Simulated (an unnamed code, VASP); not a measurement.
# TeRh in two plane-wave programs, part 2 of 2

One calculation is typed for both programs; each brings its own data sets and cutoff. How far apart do they land?

VASP 6.6.1 and the unnamed code.

So far: The starting structure; the unnamed code: relaxation of cell and atoms, r2SCAN with rVV10.

## Step 3: VASP: relaxation of cell and atoms, r2SCAN with rVV10

Level of this step: r2SCAN with rVV10, no spin polarisation; plane waves and PAW (Te, Rh_pv) (VASP).

The same cell, functional, mesh and smearing now go to VASP, with its own data sets and cutoff.

Lines of VASP's logs that name or quote its potential files are left out.

Contents of INCAR:

```
SYSTEM = TeRh
PREC = Accurate
ENCUT = 450
EDIFF = 1E-06
NELM = 100
ISMEAR = 1
SIGMA = 0.15
LREAL = .FALSE.
ALGO = Normal
METAGGA = R2SCAN
LUSE_VDW = .TRUE.
IVDW_NL = 2
BPARAM = 11.95
CPARAM = 0.0093
LASPH = .TRUE.
NBANDS = 27
LORBIT = 11
LWAVE = .FALSE.
LCHARG = .FALSE.
KPAR = 8
IBRION = 2
NSW = 50
ISIF = 3
EDIFFG = -0.006
```

Contents of POSCAR:

```
TeRh
1.0
    4.0295075199      0.0000000000      0.0000000000
   -2.0147537599      3.4896558769      0.0000000000
    0.0000000000      0.0000000000      5.7160432487
Te Rh
2 2
Direct
    0.6666666667      0.3333333333      0.7500000000
    0.3333333333      0.6666666667      0.2500000000
    0.0000000000      0.0000000000      0.5000000000
    0.0000000000      0.0000000000      0.0000000000
```

Contents of KPOINTS:

```
Automatic mesh
0
Gamma
12 12 6
0 0 0
```

Potentials, in the order of the species: Te and Rh_pv (PBE family, release 64).

Run with:

```sh
mpirun -np 8 vasp_std
```

Numbers of over 12 decimals in the logs are rounded to 6 here.

What it wrote:

```text
[banner, memory and clock lines left out]
running    8 mpi-ranks, on    1 nodes
 distrk:  each k-point on    1 cores,    8 groups
 distr:  one band on    1 cores,    1 groups

 POSCAR found type information on POSCAR TeRh
 POSCAR found :  2 types and       4 ions
|                                                                             |
|           W    W    AA    RRRRR   N    N  II  N    N   GGGG   !!!           |
|           W    W   A  A   R    R  NN   N  II  NN   N  G    G  !!!           |
|           W    W  A    A  R    R  N N  N  II  N N  N  G       !!!           |
|           W WW W  AAAAAA  RRRRR   N  N N  II  N  N N  G  GGG   !            |
|           WW  WW  A    A  R   R   N   NN  II  N   NN  G    G                |
|           W    W  A    A  R    R  N    N  II  N    N   GGGG   !!!           |
|                                                                             |
|     For optimal performance we recommend to set                             |
|       NCORE = 2 up to number-of-cores-per-socket                            |
|     NCORE specifies how many cores store one orbital (NPAR=cpu/NCORE).      |
|     This setting can greatly improve the performance of VASP for DFT.       |
|     The default, NCORE=1 might be grossly inefficient on modern             |
|     multi-core architectures or massively parallel machines. Do your        |
|     Unfortunately you need to use the default for GW and RPA                |
|     calculations (for HF NCORE is supported but not extensively tested      |
|     yet).                                                                   |
|                                                                             |

|                                                                             |
|               ----> ADVICE to this user running VASP <----                  |
|                                                                             |
|     You have switched on vdW-DFT.                                           |
|     This routine was written and supplied by Jiri Klimes. We recommend      |
|     that you carefully read and cite the following publications:            |
|       J. Klimes, D.R. Bowler, A. Michelides                                 |
|          J. Phys.: Cond Matt. 22 022201 (2010)                              |
|       J. Klimes, D.R. Bowler, A. Michelides                                 |
|          Phys. Rev. B. 83, 195131 (2011)                                    |
|     and references therein.                                                 |
|                                                                             |

|                                                                             |
|               ----> ADVICE to this user running VASP <----                  |
|                                                                             |
|     You enforced a specific xc type in the INCAR file but a different       |
|     [... a line on the potential file left out ...]
|     I HOPE YOU KNOW WHAT YOU ARE DOING!                                     |
|                                                                             |

 LDA part: xc-table for (None), standard interpolation
 POSCAR, INCAR and KPOINTS ok, starting setup
 FFT: planning ... GRIDC
 FFT: planning ... GRID_SOFT
 FFT: planning ... GRID
 WAVECAR not read
 entering main loop
       N       E                     dE             d eps       ncg     rms          rms(c)
Total rVV10 correction in eV:      0.9466147    50.2306239
Total rVV10 correction in eV:      0.9466147    50.2306239
Total rVV10 correction in eV:      0.9466147    50.2306239
Total rVV10 correction in eV:      0.9466147    50.2306239
Total rVV10 correction in eV:      0.9466147    50.2306239
Total rVV10 correction in eV:      0.9466147    50.2306239
Total rVV10 correction in eV:      0.9466147    50.2306239
Total rVV10 correction in eV:      0.9466147    50.2306239
DAV:   1     0.261425738833E+03    0.26143E+03   -0.22506E+04  4736   0.139E+03
DAV:   2    -0.964197480103E+02   -0.35785E+03   -0.35017E+03  4626   0.388E+02
DAV:   3    -0.110020505073E+03   -0.13601E+02   -0.13341E+02  4834   0.746E+01
DAV:   4    -0.110244671921E+03   -0.22417E+00   -0.22322E+00  4588   0.923E+00
DAV:   5    -0.110249315452E+03   -0.46435E-02   -0.46431E-02  4757   0.140E+00    0.158E+01
Total rVV10 correction in eV:      0.9289491    50.2306218
Total rVV10 correction in eV:      0.9289491    50.2306218
[...]
Total rVV10 correction in eV:      0.9243547    50.2306211
Total rVV10 correction in eV:      0.9243547    50.2306211
Total rVV10 correction in eV:      0.9243547    50.2306211
Total rVV10 correction in eV:      0.9243547    50.2306211
Total rVV10 correction in eV:      0.9243547    50.2306211
Total rVV10 correction in eV:      0.9243547    50.2306211
DAV:   3    -0.995623129457E+02    0.13268E-04   -0.40453E-05  4199   0.547E-02    0.734E-03
Total rVV10 correction in eV:      0.9243672    50.2306211
Total rVV10 correction in eV:      0.9243672    50.2306211
Total rVV10 correction in eV:      0.9243672    50.2306211
Total rVV10 correction in eV:      0.9243672    50.2306211
Total rVV10 correction in eV:      0.9243672    50.2306211
Total rVV10 correction in eV:      0.9243672    50.2306211
[...]
DAV:   2    -0.995623489597E+02    0.11686E-03   -0.19827E-04  4356   0.108E-01    0.325E-02
Total rVV10 correction in eV:      0.9242649    50.2306211
Total rVV10 correction in eV:      0.9242649    50.2306211
Total rVV10 correction in eV:      0.9242649    50.2306211
Total rVV10 correction in eV:      0.9242649    50.2306211
Total rVV10 correction in eV:      0.9242649    50.2306211
Total rVV10 correction in eV:      0.9242649    50.2306211
Total rVV10 correction in eV:      0.9242649    50.2306211
Total rVV10 correction in eV:      0.9242649    50.2306211
DAV:   3    -0.995623321585E+02    0.16801E-04   -0.58061E-05  4707   0.476E-02    0.125E-02
Total rVV10 correction in eV:      0.9242415    50.2306211
Total rVV10 correction in eV:      0.9242415    50.2306211
Total rVV10 correction in eV:      0.9242415    50.2306211
Total rVV10 correction in eV:      0.9242415    50.2306211
Total rVV10 correction in eV:      0.9242415    50.2306211
Total rVV10 correction in eV:      0.9242415    50.2306211
Total rVV10 correction in eV:      0.9242415    50.2306211
Total rVV10 correction in eV:      0.9242415    50.2306211
DAV:   4    -0.995623321836E+02   -0.25127E-07   -0.12139E-05  4368   0.274E-02    0.666E-03
Total rVV10 correction in eV:      0.9242436    50.2306211
Total rVV10 correction in eV:      0.9242436    50.2306211
Total rVV10 correction in eV:      0.9242436    50.2306211
Total rVV10 correction in eV:      0.9242436    50.2306211
Total rVV10 correction in eV:      0.9242436    50.2306211
Total rVV10 correction in eV:      0.9242436    50.2306211
Total rVV10 correction in eV:      0.9242436    50.2306211
Total rVV10 correction in eV:      0.9242436    50.2306211
DAV:   5    -0.995623331087E+02   -0.92508E-06   -0.51913E-07  2121   0.477E-03
Total rVV10 correction in eV:      0.9242480    50.2306211
Total rVV10 correction in eV:      0.9242480    50.2306211
Total rVV10 correction in eV:      0.9242480    50.2306211
Total rVV10 correction in eV:      0.9242480    50.2306211
Total rVV10 correction in eV:      0.9242480    50.2306211
Total rVV10 correction in eV:      0.9242480    50.2306211
Total rVV10 correction in eV:      0.9242480    50.2306211
Total rVV10 correction in eV:      0.9242480    50.2306211
Total rVV10 correction in eV:      0.9242452    50.2306211
Total rVV10 correction in eV:      0.9242452    50.2306211
Total rVV10 correction in eV:      0.9242452    50.2306211
Total rVV10 correction in eV:      0.9242452    50.2306211
Total rVV10 correction in eV:      0.9242452    50.2306211
Total rVV10 correction in eV:      0.9242452    50.2306211
Total rVV10 correction in eV:      0.9242452    50.2306211
Total rVV10 correction in eV:      0.9242452    50.2306211
  11 F= -.99562333E+02 E0= -.99560833E+02  d E =-.197067E-04
 trial-energy change:   -0.000020  1 .order   -0.000016   -0.000026   -0.000006
 step:   1.1142(harm=  1.1142)  dis= 0.00000  next Energy=   -99.562331 (dE=-0.172E-04)
 bond charge predicted
       N       E                     dE             d eps       ncg     rms          rms(c)
Total rVV10 correction in eV:      0.9242409    50.2306211
Total rVV10 correction in eV:      0.9242409    50.2306211
Total rVV10 correction in eV:      0.9242409    50.2306211
Total rVV10 correction in eV:      0.9242409    50.2306211
Total rVV10 correction in eV:      0.9242409    50.2306211
Total rVV10 correction in eV:      0.9242409    50.2306211
Total rVV10 correction in eV:      0.9242409    50.2306211
Total rVV10 correction in eV:      0.9242409    50.2306211
DAV:   1    -0.995623471587E+02   -0.14975E-04   -0.47688E-04  4314   0.153E-01    0.223E-02
Total rVV10 correction in eV:      0.9242125    50.2306210
Total rVV10 correction in eV:      0.9242125    50.2306210
Total rVV10 correction in eV:      0.9242125    50.2306210
Total rVV10 correction in eV:      0.9242125    50.2306210
Total rVV10 correction in eV:      0.9242125    50.2306210
Total rVV10 correction in eV:      0.9242125    50.2306210
Total rVV10 correction in eV:      0.9242125    50.2306210
Total rVV10 correction in eV:      0.9242125    50.2306210
DAV:   2    -0.995623356613E+02    0.11497E-04   -0.18378E-05  4373   0.332E-02    0.986E-03
Total rVV10 correction in eV:      0.9242130    50.2306210
Total rVV10 correction in eV:      0.9242130    50.2306210
Total rVV10 correction in eV:      0.9242130    50.2306210
Total rVV10 correction in eV:      0.9242130    50.2306210
Total rVV10 correction in eV:      0.9242130    50.2306210
Total rVV10 correction in eV:      0.9242130    50.2306210
Total rVV10 correction in eV:      0.9242130    50.2306210
Total rVV10 correction in eV:      0.9242130    50.2306210
DAV:   3    -0.995623343942E+02    0.12671E-05   -0.53516E-06  3919   0.145E-02    0.391E-03
Total rVV10 correction in eV:      0.9242058    50.2306210
Total rVV10 correction in eV:      0.9242058    50.2306210
Total rVV10 correction in eV:      0.9242058    50.2306210
Total rVV10 correction in eV:      0.9242058    50.2306210
Total rVV10 correction in eV:      0.9242058    50.2306210
Total rVV10 correction in eV:      0.9242058    50.2306210
Total rVV10 correction in eV:      0.9242058    50.2306210
Total rVV10 correction in eV:      0.9242058    50.2306210
DAV:   4    -0.995623346561E+02   -0.26189E-06   -0.12129E-06  2109   0.943E-03
Total rVV10 correction in eV:      0.9242088    50.2306210
Total rVV10 correction in eV:      0.9242088    50.2306210
Total rVV10 correction in eV:      0.9242088    50.2306210
Total rVV10 correction in eV:      0.9242088    50.2306210
Total rVV10 correction in eV:      0.9242088    50.2306210
Total rVV10 correction in eV:      0.9242088    50.2306210
Total rVV10 correction in eV:      0.9242088    50.2306210
Total rVV10 correction in eV:      0.9242088    50.2306210
Total rVV10 correction in eV:      0.9242067    50.2306210
Total rVV10 correction in eV:      0.9242067    50.2306210
Total rVV10 correction in eV:      0.9242067    50.2306210
Total rVV10 correction in eV:      0.9242067    50.2306210
Total rVV10 correction in eV:      0.9242067    50.2306210
Total rVV10 correction in eV:      0.9242067    50.2306210
Total rVV10 correction in eV:      0.9242067    50.2306210
Total rVV10 correction in eV:      0.9242067    50.2306210
  12 F= -.99562335E+02 E0= -.99560832E+02  d E =-.212541E-04
 curvature:  -0.71 expect dE=-0.872E-05 dE for cont linesearch -0.256E-08
 trial: gam= 0.10686 g(F)=  0.279E-47 g(S)=  0.123E-04 ort = 0.377E-06 (trialstep = 0.907E+00)
 search vector abs. value=  0.129E-04
 reached required accuracy - stopping structural energy minimisation
```

Parts of OUTCAR (step 3):

```text
ion  position               nearest neighbor table
   1  0.667  0.333  0.750-   3 2.73   4 2.73   3 2.73   4 2.73   3 2.73   4 2.73
   2  0.333  0.667  0.250-   3 2.73   4 2.73   3 2.73   4 2.73   3 2.73   4 2.73
   3  0.000  0.000  0.500-   1 2.73   2 2.73   2 2.73   1 2.73   1 2.73   2 2.73   4 2.86   4 2.86

  LATTYP: Found a hexagonal cell.
 ALAT       =     4.0295075199
 C/A-ratio  =     1.4185463659

 Subroutine GETGRP returns: Found 24 space group operations
 (whereof 12 operations were pure point group operations)

The static configuration has the point symmetry D_3d.
 The point group associated with its full space group is D_6h.

 Found     76 irreducible k-points:

   k-points           NKPTS =     76   k-points in BZ     NKDIM =     76   number of bands    NBANDS=     27

   dimension x,y,z NGX =    28 NGY =   28 NGZ =   40
   dimension x,y,z NGXF=    56 NGYF=   56 NGZF=   80

   ENCUT  =  450.0 eV  33.07 Ry    5.75 a.u.   6.97  6.97  9.89*2*pi/ulx,y,z

   NELECT =      42.0000    total number of electrons

 k-points in reciprocal lattice and weights: Automatic mesh
   0.00000000  0.00000000  0.00000000       0.001
   0.08333333  0.00000000  0.00000000       0.007
   0.16666667  0.00000000  0.00000000       0.007
   0.25000000  0.00000000  0.00000000       0.007
   0.33333333  0.00000000  0.00000000       0.007
   0.41666667  0.00000000  0.00000000       0.007
   0.50000000  0.00000000  0.00000000       0.003
   0.08333333  0.08333333  0.00000000       0.007
   0.16666667  0.08333333  0.00000000       0.014
[...]
0.33333333  0.25000000  0.50000000       0.014
   0.33333333  0.33333333  0.50000000       0.002

 average (electrostatic) potential at core
       1 -90.1768       2 -90.1768       3 -76.9633       4 -76.9633

 E-fermi :  10.2819

 k-point     1 :       0.0000    0.0000    0.0000
  band No.  band energies     occupation
    ...
     16       7.4983      2.00000
     17       8.8400      2.00000
     18       8.8400      2.00000
     19       9.1205      2.00000
     20       9.1205      2.00000
     21      10.5920     -0.01277
     22      11.0948     -0.00000
     23      13.1003     -0.00000
     24      13.3572      0.00000
     25      13.3572      0.00000
    ...

 k-point     2 :       0.0833    0.0000    0.0000
  band No.  band energies     occupation
    ...
     16       7.5384      2.00000
     17       8.7988      2.00000
     18       8.8394      2.00000
     19       8.8776      2.00000
     20       9.1540      2.00000
     21      10.8552     -0.00000
     22      11.0461     -0.00000
     23      12.4811     -0.00000
     24      13.1736     -0.00000
     25      13.9408      0.00000
    ...

 k-point     3 :       0.1667    0.0000    0.0000
  band No.  band energies     occupation
    ...
     16       7.6513      2.00000
     17       8.4864      2.00000
     18       8.7286      2.00000
     19       8.8384      2.00000
     20       9.1291      2.00000
     21      10.8532     -0.00000
     22      11.4294     -0.00000
     23      11.7273     -0.00000
     24      12.9532     -0.00000
     25      14.3852      0.00000
    ...

  Total       -0.0202344     -0.0202344     -0.0142487     -0.0000000      0.0000000     -0.0000000
  in kB       -0.4090740     -0.4090740     -0.2880632     -0.0000000      0.0000000     -0.0000000
  external PRESSURE =      -0.3687370 kB  Pullay stress =       0.0000000 kB

  energy-cutoff  :      450.00
  volume of cell :       79.25
      direct lattice vectors                 reciprocal lattice vectors
     4.013449861 -0.000000000  0.000000000     0.249162201  0.143853864  0.000000000
    -2.006724931  3.475749537 -0.000000000     0.000000000  0.287707727  0.000000000
    -0.000000000 -0.000000000  5.681100903    -0.000000000  0.000000000  0.176022221

 POSITION                                       TOTAL-FORCE (eV/Angst)
 -----------------------------------------------------------------------------------
      2.00672      1.15858      4.26083         0.000000      0.000000      0.000000
     -0.00000      2.31717      1.42028        -0.000000      0.000000      0.000000
     -0.00000     -0.00000      2.84055         0.000000     -0.000000      0.000000
      0.00000      0.00000     -0.00000        -0.000000     -0.000000      0.000000
 -----------------------------------------------------------------------------------
    total drift:                               -0.000000      0.000000      0.000000

  FREE ENERGIE OF THE ION-ELECTRON SYSTEM (eV)
  ---------------------------------------------------
  free  energy   TOTEN  =       -99.5623346561 eV

  energy  without entropy=      -99.5578253691  energy(sigma->0) =      -99.56083156

 reached required accuracy - stopping structural energy minimisation

 total charge
# of ion       s       p       d       tot
------------------------------------------
    1        1.359   1.920   0.111   3.390
    2        1.359   1.920   0.111   3.390
    3        0.324   6.229   7.346  13.898
    4        0.324   6.229   7.346  13.898
--------------------------------------------------
tot          3.366  16.298  14.913  34.576

[... 3 further parts left out ...]
```

CONTCAR:

```
TeRh
   1.00000000000000
     4.0134498614586063   -0.0000000000002307    0.0000000000000000
    -2.0067249306797019    3.4757495367654592   -0.0000000000000000
    -0.0000000000000000   -0.0000000000000000    5.6811009028834452
  Te              Rh
     2     2
Direct
     0.6666666667000030    0.3333333332999970    0.7500000000000000
     0.3333333332999970    0.6666666667000030    0.2500000000000000
     0.0000000000000000    0.0000000000000000    0.5000000000000000
     0.0000000000000000    0.0000000000000000    0.0000000000000000
```

This run has no spin polarisation, although Rh can carry a moment. The run keeps the 24 symmetry operations of its start, so it cannot find a distortion of lower symmetry.

## Step 4: Side by side

Known differences besides the PAW data sets themselves: VASP keeps PBE cores, the unnamed code makes them for the functional; both relaxations stop at a tolerance, which leaves soft axes loose, and VASP keeps its plane-wave basis; the data sets hold 66 valence electrons in the unnamed code (default PAW (the set named soft_2) files) and 42 in VASP; the cutoff is 500 eV in the unnamed code and 450 eV in VASP; the unnamed code adds a Pulay correction to the stress that steers its cell, VASP none. Total energies have different zeros and are not compared.

Both answers:

```
                                         quantity  unnamed  VASP  difference
                                      volume (Å³)   78.96  79.25     -0.37 %
edge a after relaxation, in the typed setting (Å)   4.008  4.013     -0.12 %
edge c after relaxation, in the typed setting (Å)   5.674  5.681     -0.12 %
```

The walks stopped with 0.00 GPa left in the unnamed code and -0.04 GPa in VASP; each walk ends within a tolerance, so the volume difference is uncertain by about these residues over the bulk modulus, most in soft cells.

## Step 5: Results

* difference in volume (relaxation of cell and atoms, r2SCAN with rVV10): -0.37 %

**Reading.** The difference in volume is -0.37 % (relaxation of cell and atoms, r2SCAN with rVV10), within the 1.2 % picked in this series as the mark of a large difference, as far as the stopping tolerances let one tell. How closely two codes agree says nothing of how well the functional describes the real material.

[Lines on the potential files, build, host, timing and source positions are cut from VASP's logs without a mark.]

[Logs are printed without paths, hosts, clocks, repeated set-up lines and the standing remarks that a program may print on its own settings, such as how far it seeks lower states.]

[Hosts, paths, dates, database ids (printed as entryN), source tags and the programs' standing remarks are cut or masked in the printed files.]
